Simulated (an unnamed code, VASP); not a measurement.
# NbAgO3: VASP beside the unnamed code, part 2 of 3

Wanted: the spread between two codes on one cell, functional and k mesh. The cell is taken from a series of runs on this material, whose earlier steps may have relaxed, scaled, displaced or heated it; both programs get it as it stands.

VASP 6.6.1 and the unnamed code.

So far: Set-up; VASP: zone-centre phonons, PBEsol.

## 2. VASP: zone-centre phonons, PBEsol (continued)

Level of this step: PBEsol; plane waves and PAW (Nb_sv, Ag, O) (VASP).

Parts of OUTCAR (step 2):

```text
ion  position               nearest neighbor table
   1  0.000  0.985  0.985-   4 1.88   5 1.88   3 1.97   3 1.97   4 2.12   5 2.12
   2  0.500  0.486  0.486-   3 2.57   4 2.70   5 2.70   4 2.70   5 2.70
   3  0.500  0.030  0.030-   1 1.97   1 1.97   2 2.57
   4  0.000  0.516  0.018-   1 1.88   1 2.12   2 2.70   2 2.70
   5  0.000  0.018  0.516-   1 1.88   1 2.12   2 2.70   2 2.70

  LATTYP: Found a base centered orthorhombic cell.
 ALAT       =     5.6338187022
 B/A-ratio  =     1.0011038282
 C/A-ratio  =     0.6939534595

 Subroutine GETGRP returns: Found  4 space group operations
 (whereof  4 operations were pure point group operations)

The static configuration has the point symmetry C_2v.

 Found    105 irreducible k-points:

   k-points           NKPTS =    105   k-points in BZ     NKDIM =    105   number of bands    NBANDS=     27

   dimension x,y,z NGX =    32 NGY =   32 NGZ =   32
   dimension x,y,z NGXF=    64 NGYF=   64 NGZF=   64

   ENCUT  =  600.0 eV  44.10 Ry    6.64 a.u.   7.81  7.96  7.96*2*pi/ulx,y,z

   NELECT =      42.0000    total number of electrons

 k-points in reciprocal lattice and weights: Automatic mesh
   0.00000000  0.00000000  0.00000000       0.002
   0.12500000  0.00000000  0.00000000       0.004
   0.25000000  0.00000000  0.00000000       0.004
   0.37500000  0.00000000  0.00000000       0.004
   0.50000000  0.00000000  0.00000000       0.002
   0.00000000  0.12500000  0.00000000       0.008
   0.12500000  0.12500000  0.00000000       0.016
   0.25000000  0.12500000  0.00000000       0.016
   0.37500000  0.12500000  0.00000000       0.016
[...]
2     0.00000    -4.11021     2.29668
    3     0.00000     2.15754    -3.55313

 Eigenvectors and eigenvalues of the dynamical matrix
 ----------------------------------------------------

   1 f  =   18.365720 THz   115.395224 2PiTHz  612.614486 cm-1    75.954482 meV
             X         Y         Z           dx          dy          dz
      0.000000  0.000000  5.555150     0.000000   -0.000000   -0.196658
      1.954804  0.000000  2.739185     0.000000    0.000000    0.008283
      1.954804  0.000000  0.168589     0.000000   -0.000000   -0.237773
      0.000000  1.402153  1.503923     0.000000    0.577781    0.344282
      0.000000 -1.402153  1.503923    -0.000000   -0.577781    0.344282

   2 f  =   16.740519 THz   105.183784 2PiTHz  558.403613 cm-1    69.233193 meV
             X         Y         Z           dx          dy          dz
      0.000000  0.000000  5.555150    -0.000000   -0.197344    0.000000
      1.954804  0.000000  2.739185     0.000000    0.009659   -0.000000
      1.954804  0.000000  0.168589     0.000000   -0.257137    0.000000
      0.000000  1.402153  1.503923    -0.000000    0.353361    0.567941
      0.000000 -1.402153  1.503923    -0.000000    0.353361   -0.567941

   3 f  =   15.630950 THz    98.212154 2PiTHz  521.392362 cm-1    64.644385 meV
             X         Y         Z           dx          dy          dz
      0.000000  0.000000  5.555150     0.089587   -0.000000    0.000000
      1.954804  0.000000  2.739185    -0.007160    0.000000   -0.000000
      1.954804  0.000000  0.168589    -0.873330   -0.000000    0.000000
      0.000000  1.402153  1.503923     0.338539    0.000000   -0.000000
      0.000000 -1.402153  1.503923     0.338539   -0.000000    0.000000

   4 f  =    7.124590 THz    44.765121 2PiTHz  237.650749 cm-1    29.464924 meV
             X         Y         Z           dx          dy          dz
      0.000000  0.000000  5.555150     0.000000    0.000000   -0.542974
      1.954804  0.000000  2.739185     0.000000   -0.000000   -0.012428
      1.954804  0.000000  0.168589    -0.000000   -0.000000    0.655768
      0.000000  1.402153  1.503923     0.000000   -0.157432    0.335725
      0.000000 -1.402153  1.503923    -0.000000    0.157432    0.335725

   5 f  =    6.205724 THz    38.991717 2PiTHz  207.000687 cm-1    25.664803 meV
             X         Y         Z           dx          dy          dz
      0.000000  0.000000  5.555150    -0.000000   -0.578941   -0.000000
      1.954804  0.000000  2.739185    -0.000000    0.038498   -0.000000
      1.954804  0.000000  0.168589     0.000000    0.560631    0.000000
      0.000000  1.402153  1.503923     0.000000    0.365872   -0.201634
      0.000000 -1.402153  1.503923     0.000000    0.365872    0.201634

   6 f  =    5.500545 THz    34.560944 2PiTHz  183.478435 cm-1    22.748416 meV
             X         Y         Z           dx          dy          dz
      0.000000  0.000000  5.555150     0.000000   -0.000000   -0.096439
      1.954804  0.000000  2.739185    -0.000000    0.000000    0.047130
      1.954804  0.000000  0.168589    -0.000000    0.000000   -0.647318
      0.000000  1.402153  1.503923    -0.000000   -0.375719    0.378898
      0.000000 -1.402153  1.503923    -0.000000    0.375719    0.378898

   7 f  =    4.717430 THz    29.640488 2PiTHz  157.356531 cm-1    19.509715 meV
             X         Y         Z           dx          dy          dz
      0.000000  0.000000  5.555150    -0.000000    0.000000   -0.000000
      1.954804  0.000000  2.739185    -0.000000    0.000000   -0.000000
      1.954804  0.000000  0.168589     0.000000    0.000000   -0.000000
      0.000000  1.402153  1.503923     0.707107    0.000000   -0.000000
      0.000000 -1.402153  1.503923    -0.707107   -0.000000   -0.000000

   8 f  =    4.042178 THz    25.397751 2PiTHz  134.832534 cm-1    16.717096 meV
             X         Y         Z           dx          dy          dz
      0.000000  0.000000  5.555150    -0.000000    0.016413   -0.000000
      1.954804  0.000000  2.739185     0.000000   -0.010733    0.000000
      1.954804  0.000000  0.168589     0.000000   -0.698603   -0.000000
      0.000000  1.402153  1.503923     0.000000    0.344971   -0.369838
      0.000000 -1.402153  1.503923     0.000000    0.344971    0.369838

   9 f  =    2.453872 THz    15.418132 2PiTHz   81.852359 cm-1    10.148395 meV
             X         Y         Z           dx          dy          dz
      0.000000  0.000000  5.555150    -0.757454    0.000000    0.000000
      1.954804  0.000000  2.739185     0.334048   -0.000000   -0.000000
      1.954804  0.000000  0.168589     0.205669    0.000000    0.000000
      0.000000  1.402153  1.503923     0.369037   -0.000000    0.000000
      0.000000 -1.402153  1.503923     0.369037   -0.000000    0.000000

  10 f  =    2.242094 THz    14.087491 2PiTHz   74.788200 cm-1     9.272551 meV
             X         Y         Z           dx          dy          dz
      0.000000  0.000000  5.555150     0.000000    0.000000    0.535562
      1.954804  0.000000  2.739185    -0.000000   -0.000000   -0.750260
      1.954804  0.000000  0.168589    -0.000000   -0.000000    0.170485
      0.000000  1.402153  1.503923    -0.000000   -0.014829    0.245743
      0.000000 -1.402153  1.503923    -0.000000    0.014829    0.245743

  11 f  =    1.792451 THz    11.262304 2PiTHz   59.789741 cm-1     7.412980 meV
             X         Y         Z           dx          dy          dz
      0.000000  0.000000  5.555150    -0.000000   -0.501900    0.000000
      1.954804  0.000000  2.739185     0.000000    0.752312   -0.000000
      1.954804  0.000000  0.168589    -0.000000   -0.258063    0.000000
      0.000000  1.402153  1.503923    -0.000000   -0.240327   -0.002488
      0.000000 -1.402153  1.503923    -0.000000   -0.240327    0.002488

  12 f  =    1.648880 THz    10.360217 2PiTHz   55.000710 cm-1     6.819216 meV
             X         Y         Z           dx          dy          dz
      0.000000  0.000000  5.555150    -0.216125    0.000000   -0.000000
      1.954804  0.000000  2.739185     0.676677   -0.000000   -0.000000
      1.954804  0.000000  0.168589    -0.359458    0.000000   -0.000000
      0.000000  1.402153  1.503923    -0.427895    0.000000   -0.000000
      0.000000 -1.402153  1.503923    -0.427895    0.000000   -0.000000

  13 f/i=    0.006942 THz     0.043620 2PiTHz    0.231572 cm-1     0.028711 meV
             X         Y         Z           dx          dy          dz
      0.000000  0.000000  5.555150    -0.000000    0.611318    0.000000
      1.954804  0.000000  2.739185    -0.000000    0.657522    0.000000
      1.954804  0.000000  0.168589    -0.000000    0.254815    0.000000
      0.000000  1.402153  1.503923    -0.000000    0.253992    0.000272
      0.000000 -1.402153  1.503923    -0.000000    0.253992   -0.000272

  14 f/i=    0.013092 THz     0.082261 2PiTHz    0.436712 cm-1     0.054145 meV
             X         Y         Z           dx          dy          dz
      0.000000  0.000000  5.555150     0.609531    0.000000    0.000000
      1.954804  0.000000  2.739185     0.656102    0.000000    0.000000
      1.954804  0.000000  0.168589     0.256486    0.000000    0.000000
      0.000000  1.402153  1.503923     0.257117    0.000000    0.000000
      0.000000 -1.402153  1.503923     0.257117    0.000000    0.000000

  15 f/i=    0.025602 THz     0.160862 2PiTHz    0.853992 cm-1     0.105881 meV
             X         Y         Z           dx          dy          dz
      0.000000  0.000000  5.555150     0.000000    0.000000   -0.608587
      1.954804  0.000000  2.739185     0.000000    0.000000   -0.659292
      1.954804  0.000000  0.168589     0.000000    0.000000   -0.255630
      0.000000  1.402153  1.503923     0.000000    0.000244   -0.254567
      0.000000 -1.402153  1.503923     0.000000   -0.000244   -0.254567

 MACROSCOPIC STATIC DIELECTRIC TENSOR IONIC CONTRIBUTION
 ------------------------------------------------------
         420.380859    -0.000000    -0.000000
          -0.000000    51.127472     0.000000
          -0.000000     0.000000    26.449197
 ------------------------------------------------------

 ELASTIC MODULI CONTR FROM IONIC RELAXATION (kBar)
 Direction    XX          YY          ZZ          XY          YZ          ZX
 --------------------------------------------------------------------------------
 XX        -861.3128    245.7017    -37.8161     -0.0000      0.0000     -0.0000
 YY         245.7017  -1006.7915   -744.0733      0.0000     -0.0000     -0.0000
 ZZ         -37.8161   -744.0733   -752.6543      0.0000      0.0000     -0.0000
 XY          -0.0000      0.0000      0.0000     -0.1896      0.0000      0.0000
 YZ           0.0000      0.0000      0.0000      0.0000  -1172.8820     -0.0000
 ZX          -0.0000     -0.0000     -0.0000      0.0000     -0.0000    -38.6873
 --------------------------------------------------------------------------------

 PIEZOELECTRIC TENSOR IONIC CONTR  for field in x, y, z        (C/m^2)
          XX          YY          ZZ          XY          YZ          ZX
  --------------------------------------------------------------------------------
  x     0.00000     0.00000     0.00000     0.00000     0.00000    -0.61339
  y     0.00000     0.00000     0.00000     0.00000    -6.45460     0.00000
  z     0.90836    -3.36887    -3.74232     0.00000    -0.00000     0.00000
```

(Part 2 of 3 ends here.)

[Lines on the potential files, build, host, timing and source positions are cut from VASP's logs without a mark.]

[Logs are printed without paths, hosts, clocks, repeated set-up lines and the standing remarks that a program may print on its own settings, such as how far it seeks lower states.]

[Hosts, paths, dates, database ids (printed as entryN), source tags and the programs' standing remarks are cut or masked in the printed files.]

[VASP runs that did not converge can be left out without a line of their own.]
